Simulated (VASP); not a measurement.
# TePd (P6_3/mmc) in VASP: a series of runs, part 3 of 3

VASP 6.6.1. The steps go on from the part before.

## Step 4: Single point, PBEsol (19.76 Å³/atom)

This run uses another cell than the first one, of 19.76 Å³/atom.

Contents of INCAR:

```
SYSTEM = TePd
  ALGO = Normal
  EDIFF = 1E-7
  ENCUT = 520
  GGA = PS
  ISIF = 2
  ISMEAR = 0
  LASPH = .True.
  LCHARG = .True.
  LELF = .True.
  LREAL = .False.
  LVHAR = .True.
  LWAVE = .False.
  NBANDS = 24
  NELM = 80
  PREC = Accurate
  SIGMA = 0.1
```

Contents of KPOINTS:

```
k-points
0
Gamma
  12 12 8
  0 0 0
```

Contents of POSCAR:

```
TePd
1.0
    4.0746845419      0.0000000000      0.0000000000
   -2.0373422710      3.5287803257      0.0000000000
    0.0000000000      0.0000000000      5.4962995655
Te Pd
2 2
Direct
    0.3333333333      0.6666666667      0.2500000000
    0.6666666667      0.3333333333      0.7500000000
    0.0000000000      0.0000000000      0.0000000000
    0.0000000000      0.0000000000      0.5000000000
```

Potentials or basis: VASP PAW PBE potentials, release 64 (Te, Pd).

Started as:

```console
$ cat potpaw_PBE.64/Te/POTCAR potpaw_PBE.64/Pd/POTCAR > POTCAR
$ mpirun -np 1 vasp_std > vasp.out
```

OUTCAR:

```text
SYSTEM = TePd
   EDIFF = 1E-7
   ENCUT = 520
   GGA = PS
   ISIF = 2
   ISMEAR = 0
   LASPH = .True.
   LREAL = .False.
   NELM = 80
   PREC = Accurate

 ion  position               nearest neighbor table
   1  0.333  0.667  0.250-   3 2.72   4 2.72   3 2.72   4 2.72   3 2.72   4 2.72   2 3.62   2 3.62
                             2 3.62   2 3.62   2 3.62   2 3.62
   2  0.667  0.333  0.750-   3 2.72   4 2.72   3 2.72   4 2.72   3 2.72   4 2.72   1 3.62   1 3.62
                             1 3.62   1 3.62   1 3.62   1 3.62
   3  0.000  0.000  0.000-   1 2.72   2 2.72   2 2.72   1 2.72   2 2.72   1 2.72   4 2.75   4 2.75

   4  0.000  0.000  0.500-   1 2.72   2 2.72   2 2.72   1 2.72   2 2.72   1 2.72   3 2.75   3 2.75

  LATTYP: Found a hexagonal cell.
 ALAT       =     4.0746845419
 C/A-ratio  =     1.3488895911

  Lattice vectors:

 A1 = (   4.0746845419,   0.0000000000,   0.0000000000)
 A2 = (  -2.0373422710,   3.5287803257,   0.0000000000)
 A3 = (   0.0000000000,   0.0000000000,   5.4962995655)

Analysis of symmetry for initial positions (statically):
=====================================================================
 Subroutine PRICEL returns:
[... 180 lines left out ...]
 cond. band min:      10.2313085617   @ k =   0.0833   0.0000   0.3750
 fundamental gap:      0.0143830753
 Fermi energy:        10.2172438052

 k-point     1 :       0.0000    0.0000    0.0000
  band No.  band energies     occupation
      1      -3.8847      2.00000
      2      -1.0867      2.00000
      3       3.1027      2.00000
      4       4.1908      2.00000
      5       4.1908      2.00000
      6       5.1413      2.00000
[... 637 lines left out ...]
     23      17.4568      0.00000
     24      18.7894      0.00000

 [... further k-points ...]

------------------------ aborting loop because EDIFF is reached ----------------------------------------

  FORCE on cell =-STRESS in cart. coord.  units (eV):
  Direction    XX          YY          ZZ          XY          YZ          ZX
  --------------------------------------------------------------------------------------
  -------------------------------------------------------------------------------------
  Total        4.1616990      4.1616990      4.1686391     -0.0000000      0.0000000      0.0000000
  in kB       84.3708140     84.3708140     84.5115119     -0.0000000      0.0000000      0.0000000
  external PRESSURE =      84.4177133 kB  Pullay stress =       0.0000000 kB

 VOLUME and BASIS-vectors are now :
 -----------------------------------------------------------------------------
  energy-cutoff  :      520.00
  volume of cell :       79.03
      direct lattice vectors                 reciprocal lattice vectors
     4.074684542  0.000000000  0.000000000     0.245417772  0.141692016  0.000000000
    -2.037342271  3.528780326  0.000000000     0.000000000  0.283384033  0.000000000
     0.000000000  0.000000000  5.496299566     0.000000000  0.000000000  0.181940593

 POSITION                                       TOTAL-FORCE (eV/Angst)
 -----------------------------------------------------------------------------------
     -0.00000      2.35252      1.37407         0.000000     -0.000000      0.000000
      2.03734      1.17626      4.12222        -0.000000      0.000000      0.000000
      0.00000      0.00000      0.00000         0.000000      0.000000      0.000000
      0.00000      0.00000      2.74815         0.000000      0.000000      0.000000
 -----------------------------------------------------------------------------------
    total drift:                                0.000000     -0.000000      0.000000

  FREE ENERGIE OF THE ION-ELECTRON SYSTEM (eV)
  ---------------------------------------------------
  free  energy   TOTEN  =       -20.3901008569 eV

  energy  without entropy=      -20.3771472087  energy(sigma->0) =      -20.38362403
```

stdout:

```text
POSCAR found type information on POSCAR TePd
 POSCAR found :  2 types and       4 ions
 scaLAPACK will be used
 -----------------------------------------------------------------------------
|                                                                             |
|                                                                             |
|     You enforced a specific xc type in the INCAR file but a different       |
|     I HOPE YOU KNOW WHAT YOU ARE DOING!                                     |
|                                                                             |
 -----------------------------------------------------------------------------

 LDA part: xc-table for (Slater+PW92), standard interpolation
 POSCAR, INCAR and KPOINTS ok, starting setup
 FFT: planning ... GRIDC
 FFT: planning ... GRID_SOFT
 FFT: planning ... GRID
 WAVECAR not read
 entering main loop
```

Run time: 1.7 min. Hardware: 1 thread of Intel Xeon 6975P-C (Granite Rapids), shared host; peak memory 0.29 GiB.

What came out:

```
Free energy            : -20.3901 eV
Pressure               : 8.4 GPa
Band gap on the k mesh : zero (bands 16 and 17 overlap by 1.44 eV)
```

Caveat: the cell stands under pressure; the PAW data sets were made with another functional, which shifts forces and pressure a little; spin-orbit coupling is left out, which moves the levels of the heavy elements.

## Step 5: Single point, PBEsol (20.39 Å³/atom)

This run uses another cell than the first one, of 20.39 Å³/atom.

Contents of INCAR:

```
SYSTEM = TePd
ALGO = Normal
EDIFF = 1E-7
ENCUT = 520
GGA = PS
ISIF = 2
ISMEAR = 0
LASPH = .True.
LCHARG = .True.
LELF = .True.
LREAL = .False.
LVHAR = .True.
LWAVE = .False.
NBANDS = 24
NELM = 100
PREC = Accurate
SIGMA = 0.1
```

KPOINTS is that of step 4.

Contents of POSCAR:

```
TePd
1.0
    4.1149707874      0.0000000000      0.0000000000
   -2.0574853937      3.5636692377      0.0000000000
    0.0000000000      0.0000000000      5.5612029736
Te Pd
2 2
Direct
    0.3333333333      0.6666666667      0.2500000000
    0.6666666667      0.3333333333      0.7500000000
    0.0000000000      0.0000000000      0.0000000000
    0.0000000000      0.0000000000      0.5000000000
```

Started as:

```console
$ cat potpaw_PBE.64/Te/POTCAR potpaw_PBE.64/Pd/POTCAR > POTCAR
$ mpirun -np 1 vasp_std > vasp.out
```

Wall time 87 s (1 thread of Intel Xeon 6975P-C (Granite Rapids), shared host); peak memory 0.31 GiB.

The run converged. Its results:

```yaml
Free_energy: -20.4861 eV
Pressure: 3.8 GPa
Band_gap_on_the_k_mesh: zero (bands 16 and 17 overlap by 1.38 eV)
```

Stress tensor (GPa, compression positive):
```
3.86 0.00 0.00
0.00 3.86 0.00
0.00 0.00 3.75
```

Levels at points of the mesh, in eV from the Fermi level:
```tsv
k point	band 14	band 15	band 16	band 17	band 18	band 19
(0.00, 0.00, 0.00)	-1.17	-0.20	0.55	1.85	1.85	2.14
(0.50, 0.00, 0.00)	-2.30	-2.24	-1.60	0.92	2.38	3.86
(0.00, 0.00, 0.50)	-1.91	0.89	0.89	0.89	0.89	4.50
(0.50, 0.00, 0.50)	-2.80	-0.50	-0.50	0.50	0.50	3.43
```

Caveat: the cell stands under pressure; the PAW data sets were made with another functional, which shifts forces and pressure a little; spin-orbit coupling is left out, which moves the levels of the heavy elements.

## Step 6: Overview

```tsv
cell	gap on the mesh (eV)	pressure (GPa)
a = 3.986, b = 3.986, c = 5.377 Å, angles 90.0, 90.0, 120.0°, 4 atoms	none	20.6
a = 4.031, b = 4.031, c = 5.437 Å, angles 90.0, 90.0, 120.0°, 4 atoms	none	14.0
a = 4.075, b = 4.075, c = 5.496 Å, angles 90.0, 90.0, 120.0°, 4 atoms	none	8.4
a = 4.115, b = 4.115, c = 5.561 Å, angles 90.0, 90.0, 120.0°, 4 atoms	none	3.8
```

Alike in all rows: task single point; level PBEsol; potentials or basis VASP PAW PBE potentials, release 64 (Te, Pd); no spin polarisation; k mesh 12 × 12 × 8; cutoff (eV) 520; smearing gaussian 0.1 eV.

Caveats: the cell stands under pressure; the PAW data sets were made with another functional, which shifts forces and pressure a little; spin-orbit coupling is left out, which moves the levels of the heavy elements.

Total energies depend on the potentials used, so only differences within one code and one set of settings carry meaning.
